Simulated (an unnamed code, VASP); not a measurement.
# Cross-check of Ge (Germanium) between VASP and the unnamed code, part 2 of 3

Aim: how closely do two programs agree when they are given the same cell, functional and k mesh? The structure shown is the end of the unnamed-code relaxation below.

VASP 6.6.1 and the unnamed code.

So far: The starting structure; the unnamed code: relaxation, r2SCAN.

**3. VASP: single point, r2SCAN**

Level of this step: r2SCAN; plane waves and PAW (Ge_d) (VASP).

The same cell, functional, mesh and smearing now go to VASP, with its own data sets.

Lines of VASP's logs that name or quote its potential files are left out.

INCAR reads:

```
SYSTEM = Ge
PREC = Accurate
ENCUT = 550
EDIFF = 1E-06
NELM = 120
ISMEAR = 0
SIGMA = 0.02
LREAL = .FALSE.
ALGO = Normal
METAGGA = R2SCAN
LASPH = .TRUE.
NBANDS = 20
LORBIT = 11
LWAVE = .FALSE.
LCHARG = .FALSE.
ISIF = 2
ISYM = 2
GGA_COMPAT = .FALSE.
EFERMI = MIDGAP
LMIXTAU = .TRUE.
KPAR = 2
```

POSCAR reads:

```
Ge
1.0
   -0.0290176776      2.8092000072      2.8561606876
    2.8092000072     -0.0290176776      2.8561606876
    2.7801823296      2.7801823296      0.0000000000
Ge
2
Direct
    0.4987194133      0.4987194133      0.5012545300
    0.7512805867      0.7512805867      0.7486933566
```

KPOINTS reads:

```
Points of the shifted mesh
1728
Reciprocal
 0.0416666667  0.0416666667  0.0416666667 1
 0.0416666667  0.0416666667  0.1250000000 1
 0.0416666667  0.0416666667  0.2083333333 1
 0.0416666667  0.0416666667  0.2916666667 1
 0.0416666667  0.0416666667  0.3750000000 1
 0.0416666667  0.0416666667  0.4583333333 1
 0.0416666667  0.0416666667  0.5416666667 1
 0.0416666667  0.0416666667  0.6250000000 1
 0.0416666667  0.0416666667  0.7083333333 1
 0.0416666667  0.0416666667  0.7916666667 1
 0.0416666667  0.0416666667  0.8750000000 1
 0.0416666667  0.0416666667  0.9583333333 1
 0.0416666667  0.1250000000  0.0416666667 1
 0.0416666667  0.1250000000  0.1250000000 1
 0.0416666667  0.1250000000  0.2083333333 1
 0.0416666667  0.1250000000  0.2916666667 1
 0.0416666667  0.1250000000  0.3750000000 1
 0.0416666667  0.1250000000  0.4583333333 1
 0.0416666667  0.1250000000  0.5416666667 1
 0.0416666667  0.1250000000  0.6250000000 1
 0.0416666667  0.1250000000  0.7083333333 1
 0.0416666667  0.1250000000  0.7916666667 1
 0.0416666667  0.1250000000  0.8750000000 1
 0.0416666667  0.1250000000  0.9583333333 1
 0.0416666667  0.2083333333  0.0416666667 1
 0.0416666667  0.2083333333  0.1250000000 1
 0.0416666667  0.2083333333  0.2083333333 1
 0.0416666667  0.2083333333  0.2916666667 1
 0.0416666667  0.2083333333  0.3750000000 1
 0.0416666667  0.2083333333  0.4583333333 1
 0.0416666667  0.2083333333  0.5416666667 1
 0.0416666667  0.2083333333  0.6250000000 1
 0.0416666667  0.2083333333  0.7083333333 1
 0.0416666667  0.2083333333  0.7916666667 1
 0.0416666667  0.2083333333  0.8750000000 1
 0.0416666667  0.2083333333  0.9583333333 1
 0.0416666667  0.2916666667  0.0416666667 1
 0.0416666667  0.2916666667  0.1250000000 1
 0.0416666667  0.2916666667  0.2083333333 1
 0.0416666667  0.2916666667  0.2916666667 1
 0.0416666667  0.2916666667  0.3750000000 1
 0.0416666667  0.2916666667  0.4583333333 1
 0.0416666667  0.2916666667  0.5416666667 1
 0.0416666667  0.2916666667  0.6250000000 1
 0.0416666667  0.2916666667  0.7083333333 1
 0.0416666667  0.2916666667  0.7916666667 1
 0.0416666667  0.2916666667  0.8750000000 1
 0.0416666667  0.2916666667  0.9583333333 1
 0.0416666667  0.3750000000  0.0416666667 1
 0.0416666667  0.3750000000  0.1250000000 1
 0.0416666667  0.3750000000  0.2083333333 1
 0.0416666667  0.3750000000  0.2916666667 1
 0.0416666667  0.3750000000  0.3750000000 1
 0.0416666667  0.3750000000  0.4583333333 1
 0.0416666667  0.3750000000  0.5416666667 1
 0.0416666667  0.3750000000  0.6250000000 1
 0.0416666667  0.3750000000  0.7083333333 1
 0.0416666667  0.3750000000  0.7916666667 1
 0.0416666667  0.3750000000  0.8750000000 1
 0.0416666667  0.3750000000  0.9583333333 1
 0.0416666667  0.4583333333  0.0416666667 1
 0.0416666667  0.4583333333  0.1250000000 1
 0.0416666667  0.4583333333  0.2083333333 1
 0.0416666667  0.4583333333  0.2916666667 1
 0.0416666667  0.4583333333  0.3750000000 1
 0.0416666667  0.4583333333  0.4583333333 1
 0.0416666667  0.4583333333  0.5416666667 1
 0.0416666667  0.4583333333  0.6250000000 1
 0.0416666667  0.4583333333  0.7083333333 1
 0.0416666667  0.4583333333  0.7916666667 1
 0.0416666667  0.4583333333  0.8750000000 1
 0.0416666667  0.4583333333  0.9583333333 1
 0.0416666667  0.5416666667  0.0416666667 1
 0.0416666667  0.5416666667  0.1250000000 1
 0.0416666667  0.5416666667  0.2083333333 1
 0.0416666667  0.5416666667  0.2916666667 1
 0.0416666667  0.5416666667  0.3750000000 1
 0.0416666667  0.5416666667  0.4583333333 1
 0.0416666667  0.5416666667  0.5416666667 1
 0.0416666667  0.5416666667  0.6250000000 1
 0.0416666667  0.5416666667  0.7083333333 1
 0.0416666667  0.5416666667  0.7916666667 1
 0.0416666667  0.5416666667  0.8750000000 1
 0.0416666667  0.5416666667  0.9583333333 1
 0.0416666667  0.6250000000  0.0416666667 1
 0.0416666667  0.6250000000  0.1250000000 1
 0.0416666667  0.6250000000  0.2083333333 1
 0.0416666667  0.6250000000  0.2916666667 1
 0.0416666667  0.6250000000  0.3750000000 1
 0.0416666667  0.6250000000  0.4583333333 1
 0.0416666667  0.6250000000  0.5416666667 1
 0.0416666667  0.6250000000  0.6250000000 1
 0.0416666667  0.6250000000  0.7083333333 1
 0.0416666667  0.6250000000  0.7916666667 1
 0.0416666667  0.6250000000  0.8750000000 1
 0.0416666667  0.6250000000  0.9583333333 1
 0.0416666667  0.7083333333  0.0416666667 1
 0.0416666667  0.7083333333  0.1250000000 1
 0.0416666667  0.7083333333  0.2083333333 1
 0.0416666667  0.7083333333  0.2916666667 1
 0.0416666667  0.7083333333  0.3750000000 1
 0.0416666667  0.7083333333  0.4583333333 1
 0.0416666667  0.7083333333  0.5416666667 1
 0.0416666667  0.7083333333  0.6250000000 1
 0.0416666667  0.7083333333  0.7083333333 1
 0.0416666667  0.7083333333  0.7916666667 1
 0.0416666667  0.7083333333  0.8750000000 1
 0.0416666667  0.7083333333  0.9583333333 1
 0.0416666667  0.7916666667  0.0416666667 1
 0.0416666667  0.7916666667  0.1250000000 1
 0.0416666667  0.7916666667  0.2083333333 1
 0.0416666667  0.7916666667  0.2916666667 1
[... 1390 lines left out ...]
 0.8750000000  0.4583333333  0.1250000000 1
 0.8750000000  0.4583333333  0.2083333333 1
 0.8750000000  0.4583333333  0.2916666667 1
 0.8750000000  0.4583333333  0.3750000000 1
 0.8750000000  0.4583333333  0.4583333333 1
 0.8750000000  0.4583333333  0.5416666667 1
 0.8750000000  0.4583333333  0.6250000000 1
 0.8750000000  0.4583333333  0.7083333333 1
 0.8750000000  0.4583333333  0.7916666667 1
 0.8750000000  0.4583333333  0.8750000000 1
 0.8750000000  0.4583333333  0.9583333333 1
 0.8750000000  0.5416666667  0.0416666667 1
 0.8750000000  0.5416666667  0.1250000000 1
 0.8750000000  0.5416666667  0.2083333333 1
 0.8750000000  0.5416666667  0.2916666667 1
 0.8750000000  0.5416666667  0.3750000000 1
 0.8750000000  0.5416666667  0.4583333333 1
 0.8750000000  0.5416666667  0.5416666667 1
 0.8750000000  0.5416666667  0.6250000000 1
 0.8750000000  0.5416666667  0.7083333333 1
 0.8750000000  0.5416666667  0.7916666667 1
 0.8750000000  0.5416666667  0.8750000000 1
 0.8750000000  0.5416666667  0.9583333333 1
 0.8750000000  0.6250000000  0.0416666667 1
 0.8750000000  0.6250000000  0.1250000000 1
 0.8750000000  0.6250000000  0.2083333333 1
 0.8750000000  0.6250000000  0.2916666667 1
 0.8750000000  0.6250000000  0.3750000000 1
 0.8750000000  0.6250000000  0.4583333333 1
 0.8750000000  0.6250000000  0.5416666667 1
 0.8750000000  0.6250000000  0.6250000000 1
 0.8750000000  0.6250000000  0.7083333333 1
 0.8750000000  0.6250000000  0.7916666667 1
 0.8750000000  0.6250000000  0.8750000000 1
 0.8750000000  0.6250000000  0.9583333333 1
 0.8750000000  0.7083333333  0.0416666667 1
 0.8750000000  0.7083333333  0.1250000000 1
 0.8750000000  0.7083333333  0.2083333333 1
 0.8750000000  0.7083333333  0.2916666667 1
 0.8750000000  0.7083333333  0.3750000000 1
 0.8750000000  0.7083333333  0.4583333333 1
 0.8750000000  0.7083333333  0.5416666667 1
 0.8750000000  0.7083333333  0.6250000000 1
 0.8750000000  0.7083333333  0.7083333333 1
 0.8750000000  0.7083333333  0.7916666667 1
 0.8750000000  0.7083333333  0.8750000000 1
 0.8750000000  0.7083333333  0.9583333333 1
 0.8750000000  0.7916666667  0.0416666667 1
 0.8750000000  0.7916666667  0.1250000000 1
 0.8750000000  0.7916666667  0.2083333333 1
 0.8750000000  0.7916666667  0.2916666667 1
 0.8750000000  0.7916666667  0.3750000000 1
 0.8750000000  0.7916666667  0.4583333333 1
 0.8750000000  0.7916666667  0.5416666667 1
 0.8750000000  0.7916666667  0.6250000000 1
 0.8750000000  0.7916666667  0.7083333333 1
 0.8750000000  0.7916666667  0.7916666667 1
 0.8750000000  0.7916666667  0.8750000000 1
 0.8750000000  0.7916666667  0.9583333333 1
 0.8750000000  0.8750000000  0.0416666667 1
 0.8750000000  0.8750000000  0.1250000000 1
 0.8750000000  0.8750000000  0.2083333333 1
 0.8750000000  0.8750000000  0.2916666667 1
 0.8750000000  0.8750000000  0.3750000000 1
 0.8750000000  0.8750000000  0.4583333333 1
 0.8750000000  0.8750000000  0.5416666667 1
 0.8750000000  0.8750000000  0.6250000000 1
 0.8750000000  0.8750000000  0.7083333333 1
 0.8750000000  0.8750000000  0.7916666667 1
 0.8750000000  0.8750000000  0.8750000000 1
 0.8750000000  0.8750000000  0.9583333333 1
 0.8750000000  0.9583333333  0.0416666667 1
 0.8750000000  0.9583333333  0.1250000000 1
 0.8750000000  0.9583333333  0.2083333333 1
 0.8750000000  0.9583333333  0.2916666667 1
 0.8750000000  0.9583333333  0.3750000000 1
 0.8750000000  0.9583333333  0.4583333333 1
 0.8750000000  0.9583333333  0.5416666667 1
 0.8750000000  0.9583333333  0.6250000000 1
 0.8750000000  0.9583333333  0.7083333333 1
 0.8750000000  0.9583333333  0.7916666667 1
 0.8750000000  0.9583333333  0.8750000000 1
 0.8750000000  0.9583333333  0.9583333333 1
 0.9583333333  0.0416666667  0.0416666667 1
 0.9583333333  0.0416666667  0.1250000000 1
 0.9583333333  0.0416666667  0.2083333333 1
 0.9583333333  0.0416666667  0.2916666667 1
 0.9583333333  0.0416666667  0.3750000000 1
 0.9583333333  0.0416666667  0.4583333333 1
 0.9583333333  0.0416666667  0.5416666667 1
 0.9583333333  0.0416666667  0.6250000000 1
 0.9583333333  0.0416666667  0.7083333333 1
 0.9583333333  0.0416666667  0.7916666667 1
 0.9583333333  0.0416666667  0.8750000000 1
 0.9583333333  0.0416666667  0.9583333333 1
 0.9583333333  0.1250000000  0.0416666667 1
 0.9583333333  0.1250000000  0.1250000000 1
 0.9583333333  0.1250000000  0.2083333333 1
 0.9583333333  0.1250000000  0.2916666667 1
 0.9583333333  0.1250000000  0.3750000000 1
 0.9583333333  0.1250000000  0.4583333333 1
 0.9583333333  0.1250000000  0.5416666667 1
 0.9583333333  0.1250000000  0.6250000000 1
 0.9583333333  0.1250000000  0.7083333333 1
 0.9583333333  0.1250000000  0.7916666667 1
 0.9583333333  0.1250000000  0.8750000000 1
 0.9583333333  0.1250000000  0.9583333333 1
 0.9583333333  0.2083333333  0.0416666667 1
 0.9583333333  0.2083333333  0.1250000000 1
 0.9583333333  0.2083333333  0.2083333333 1
 0.9583333333  0.2083333333  0.2916666667 1
 0.9583333333  0.2083333333  0.3750000000 1
 0.9583333333  0.2083333333  0.4583333333 1
 0.9583333333  0.2083333333  0.5416666667 1
 0.9583333333  0.2083333333  0.6250000000 1
 0.9583333333  0.2083333333  0.7083333333 1
 0.9583333333  0.2083333333  0.7916666667 1
 0.9583333333  0.2083333333  0.8750000000 1
 0.9583333333  0.2083333333  0.9583333333 1
 0.9583333333  0.2916666667  0.0416666667 1
 0.9583333333  0.2916666667  0.1250000000 1
 0.9583333333  0.2916666667  0.2083333333 1
 0.9583333333  0.2916666667  0.2916666667 1
 0.9583333333  0.2916666667  0.3750000000 1
 0.9583333333  0.2916666667  0.4583333333 1
 0.9583333333  0.2916666667  0.5416666667 1
 0.9583333333  0.2916666667  0.6250000000 1
 0.9583333333  0.2916666667  0.7083333333 1
 0.9583333333  0.2916666667  0.7916666667 1
 0.9583333333  0.2916666667  0.8750000000 1
 0.9583333333  0.2916666667  0.9583333333 1
 0.9583333333  0.3750000000  0.0416666667 1
 0.9583333333  0.3750000000  0.1250000000 1
 0.9583333333  0.3750000000  0.2083333333 1
 0.9583333333  0.3750000000  0.2916666667 1
 0.9583333333  0.3750000000  0.3750000000 1
 0.9583333333  0.3750000000  0.4583333333 1
 0.9583333333  0.3750000000  0.5416666667 1
 0.9583333333  0.3750000000  0.6250000000 1
 0.9583333333  0.3750000000  0.7083333333 1
 0.9583333333  0.3750000000  0.7916666667 1
 0.9583333333  0.3750000000  0.8750000000 1
 0.9583333333  0.3750000000  0.9583333333 1
 0.9583333333  0.4583333333  0.0416666667 1
 0.9583333333  0.4583333333  0.1250000000 1
 0.9583333333  0.4583333333  0.2083333333 1
 0.9583333333  0.4583333333  0.2916666667 1
 0.9583333333  0.4583333333  0.3750000000 1
 0.9583333333  0.4583333333  0.4583333333 1
 0.9583333333  0.4583333333  0.5416666667 1
 0.9583333333  0.4583333333  0.6250000000 1
 0.9583333333  0.4583333333  0.7083333333 1
 0.9583333333  0.4583333333  0.7916666667 1
 0.9583333333  0.4583333333  0.8750000000 1
 0.9583333333  0.4583333333  0.9583333333 1
 0.9583333333  0.5416666667  0.0416666667 1
 0.9583333333  0.5416666667  0.1250000000 1
 0.9583333333  0.5416666667  0.2083333333 1
 0.9583333333  0.5416666667  0.2916666667 1
 0.9583333333  0.5416666667  0.3750000000 1
 0.9583333333  0.5416666667  0.4583333333 1
 0.9583333333  0.5416666667  0.5416666667 1
 0.9583333333  0.5416666667  0.6250000000 1
 0.9583333333  0.5416666667  0.7083333333 1
 0.9583333333  0.5416666667  0.7916666667 1
 0.9583333333  0.5416666667  0.8750000000 1
 0.9583333333  0.5416666667  0.9583333333 1
 0.9583333333  0.6250000000  0.0416666667 1
 0.9583333333  0.6250000000  0.1250000000 1
 0.9583333333  0.6250000000  0.2083333333 1
 0.9583333333  0.6250000000  0.2916666667 1
 0.9583333333  0.6250000000  0.3750000000 1
 0.9583333333  0.6250000000  0.4583333333 1
 0.9583333333  0.6250000000  0.5416666667 1
 0.9583333333  0.6250000000  0.6250000000 1
 0.9583333333  0.6250000000  0.7083333333 1
 0.9583333333  0.6250000000  0.7916666667 1
 0.9583333333  0.6250000000  0.8750000000 1
 0.9583333333  0.6250000000  0.9583333333 1
 0.9583333333  0.7083333333  0.0416666667 1
 0.9583333333  0.7083333333  0.1250000000 1
 0.9583333333  0.7083333333  0.2083333333 1
 0.9583333333  0.7083333333  0.2916666667 1
 0.9583333333  0.7083333333  0.3750000000 1
 0.9583333333  0.7083333333  0.4583333333 1
 0.9583333333  0.7083333333  0.5416666667 1
 0.9583333333  0.7083333333  0.6250000000 1
 0.9583333333  0.7083333333  0.7083333333 1
 0.9583333333  0.7083333333  0.7916666667 1
 0.9583333333  0.7083333333  0.8750000000 1
 0.9583333333  0.7083333333  0.9583333333 1
 0.9583333333  0.7916666667  0.0416666667 1
 0.9583333333  0.7916666667  0.1250000000 1
 0.9583333333  0.7916666667  0.2083333333 1
 0.9583333333  0.7916666667  0.2916666667 1
 0.9583333333  0.7916666667  0.3750000000 1
 0.9583333333  0.7916666667  0.4583333333 1
 0.9583333333  0.7916666667  0.5416666667 1
 0.9583333333  0.7916666667  0.6250000000 1
 0.9583333333  0.7916666667  0.7083333333 1
 0.9583333333  0.7916666667  0.7916666667 1
 0.9583333333  0.7916666667  0.8750000000 1
 0.9583333333  0.7916666667  0.9583333333 1
 0.9583333333  0.8750000000  0.0416666667 1
 0.9583333333  0.8750000000  0.1250000000 1
 0.9583333333  0.8750000000  0.2083333333 1
 0.9583333333  0.8750000000  0.2916666667 1
 0.9583333333  0.8750000000  0.3750000000 1
 0.9583333333  0.8750000000  0.4583333333 1
 0.9583333333  0.8750000000  0.5416666667 1
 0.9583333333  0.8750000000  0.6250000000 1
 0.9583333333  0.8750000000  0.7083333333 1
 0.9583333333  0.8750000000  0.7916666667 1
 0.9583333333  0.8750000000  0.8750000000 1
 0.9583333333  0.8750000000  0.9583333333 1
 0.9583333333  0.9583333333  0.0416666667 1
 0.9583333333  0.9583333333  0.1250000000 1
 0.9583333333  0.9583333333  0.2083333333 1
 0.9583333333  0.9583333333  0.2916666667 1
 0.9583333333  0.9583333333  0.3750000000 1
 0.9583333333  0.9583333333  0.4583333333 1
 0.9583333333  0.9583333333  0.5416666667 1
 0.9583333333  0.9583333333  0.6250000000 1
 0.9583333333  0.9583333333  0.7083333333 1
 0.9583333333  0.9583333333  0.7916666667 1
 0.9583333333  0.9583333333  0.8750000000 1
 0.9583333333  0.9583333333  0.9583333333 1
```

The projector-augmented-wave data sets are Ge_d (PBE family, release 64).

Command:

```
$ mpirun -np 2 vasp_std
```

Log:

```text
[banner, memory and clock lines left out]
running    2 mpi-ranks, on    1 nodes
 distrk:  each k-point on    1 cores,    2 groups
 distr:  one band on    1 cores,    1 groups

 POSCAR found type information on POSCAR Ge
 POSCAR found :  1 types and       2 ions
|                                                                             |
|               ----> ADVICE to this user running VASP <----                  |
|                                                                             |
|     You enforced a specific xc type in the INCAR file but a different       |
|     [... a line on the potential file left out ...]
|     I HOPE YOU KNOW WHAT YOU ARE DOING!                                     |
|                                                                             |

 LDA part: xc-table for (None), standard interpolation
 POSCAR, INCAR and KPOINTS ok, starting setup
 FFT: planning ... GRIDC
 FFT: planning ... GRID_SOFT
 FFT: planning ... GRID
 WAVECAR not read
 entering main loop
       N       E                     dE             d eps       ncg     rms          rms(c)
DAV:   1     0.172802537909E+03    0.17280E+03   -0.15791E+04 74376   0.407E+03
DAV:   2    -0.303711321403E+01   -0.17584E+03   -0.17107E+03 69236   0.631E+02
DAV:   3    -0.295344606060E+02   -0.26497E+02   -0.26292E+02 77696   0.152E+02
DAV:   4    -0.304141671518E+02   -0.87971E+00   -0.87906E+00 78248   0.326E+01
DAV:   5    -0.304291223330E+02   -0.14955E-01   -0.14955E-01 77304   0.463E+00    0.338E+00
DAV:   6    -0.277456774301E+02    0.26834E+01   -0.36602E-01 76440   0.108E+01    0.197E+00
DAV:   7    -0.279838756835E+02   -0.23820E+00   -0.32121E-01 91688   0.859E+00    0.337E-01
DAV:   8    -0.277424609166E+02    0.24141E+00   -0.12004E-01 77032   0.497E+00    0.123E-01
DAV:   9    -0.277357332033E+02    0.67277E-02   -0.71929E-03 72600   0.869E-01    0.103E-01
DAV:  10    -0.277175787175E+02    0.18154E-01   -0.14293E-02 77620   0.171E+00    0.542E-02
DAV:  11    -0.277361631746E+02   -0.18584E-01   -0.74287E-03 69260   0.664E-01    0.261E-02
DAV:  12    -0.277369129067E+02   -0.74973E-03   -0.24106E-04 76000   0.198E-01    0.133E-02
DAV:  13    -0.277369914355E+02   -0.78529E-04   -0.13288E-04 72644   0.144E-01    0.394E-03
DAV:  14    -0.277370106362E+02   -0.19201E-04   -0.13185E-05 73676   0.351E-02    0.291E-03
DAV:  15    -0.277370134465E+02   -0.28103E-05   -0.16601E-06 64440   0.129E-02    0.217E-03
DAV:  16    -0.277370209350E+02   -0.74885E-05   -0.17976E-06 56716   0.147E-02    0.504E-04
DAV:  17    -0.277370221926E+02   -0.12576E-05   -0.42016E-07 56044   0.673E-03    0.484E-04
DAV:  18    -0.277370224125E+02   -0.21988E-06   -0.64705E-08 38192   0.294E-03
   1 F= -.27737022E+02 E0= -.27737022E+02  d E =-.120560E-49
```

(Part 2 of 3 ends here.)

[Lines on the potential files, build, host, timing and source positions are cut from VASP's logs without a mark.]

[Logs are printed without paths, hosts, clocks, repeated set-up lines and the standing remarks that a program may print on its own settings, such as how far it seeks lower states.]

[Hosts, paths, dates, database ids (printed as entryN), source tags and the programs' standing remarks are cut or masked in the printed files.]

[VASP runs that did not converge can be left out without a line of their own.]
